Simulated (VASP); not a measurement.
La3In:

```
CELL_PARAMETERS angstrom
5.11000 0.00000 0.00000
0.00000 5.11000 0.00000
0.00000 0.00000 5.11000
ATOMIC_POSITIONS crystal
La 0.00000 0.50000 0.50000
La 0.50000 0.00000 0.50000
La 0.50000 0.50000 0.00000
In 0.00000 0.00000 0.00000
```

- Program: VASP 6.6.1
- Task: relaxation of cell and atoms
- Functional: PBEsol
- Potentials or basis: VASP PAW PBE potentials, release 64 (La, In_d)
- Cutoff: 600 eV
- k mesh: 8 × 8 × 8
- Occupations: methfessel-paxton, width 0.1 eV
- Spin: no spin polarisation

At the start: pressure -3.2 GPa; volume 33.36 Å³/atom.

Q: How do energy, volume and symmetry change on relaxing?

A: Over 3 steps the energy falls by 28.9 meV/atom and the volume is 30.62 Å³/atom (-8.2 %); space group Pm-3m (No. 221, to 0.05 Å).

The path:
| step | energy change (eV) | largest force (eV/Å) | pressure (GPa) | volume (Å³) |
| --- | --- | --- | --- | --- |
| 1 | 0.0000 | 0.0000 | -3.16 | 133.43 |
| 2 | -0.1136 | 0.0000 | 0.51 | 121.12 |
| 3 | -0.1158 | 0.0000 | 0.00 | 122.48 |

Final structure:
```cif
data_structure
_symmetry_space_group_name_H-M 'P 1'
_symmetry_Int_Tables_number 1
_cell_length_a 4.9662
_cell_length_b 4.9662
_cell_length_c 4.9662
_cell_angle_alpha 90.000
_cell_angle_beta 90.000
_cell_angle_gamma 90.000
_cell_volume 122.48
loop_
_atom_site_label
_atom_site_type_symbol
_atom_site_fract_x
_atom_site_fract_y
_atom_site_fract_z
_atom_site_occupancy
La1 La 0.00000 0.50000 0.50000 1
La2 La 0.50000 0.00000 0.50000 1
La3 La 0.50000 0.50000 0.00000 1
In1 In 0.00000 0.00000 0.00000 1
```

Caveat: the PAW data sets were made with another functional, which shifts forces and pressure a little.

Time and hardware: the PBEsol cell relaxation behind this (4 atoms in its input) took 4.2 min of wall time on one MPI rank of Intel Xeon 6975P-C (Granite Rapids). Command: `mpirun -np 1 vasp_std > vasp.out`. The host was shared with other jobs, which can slow a run.
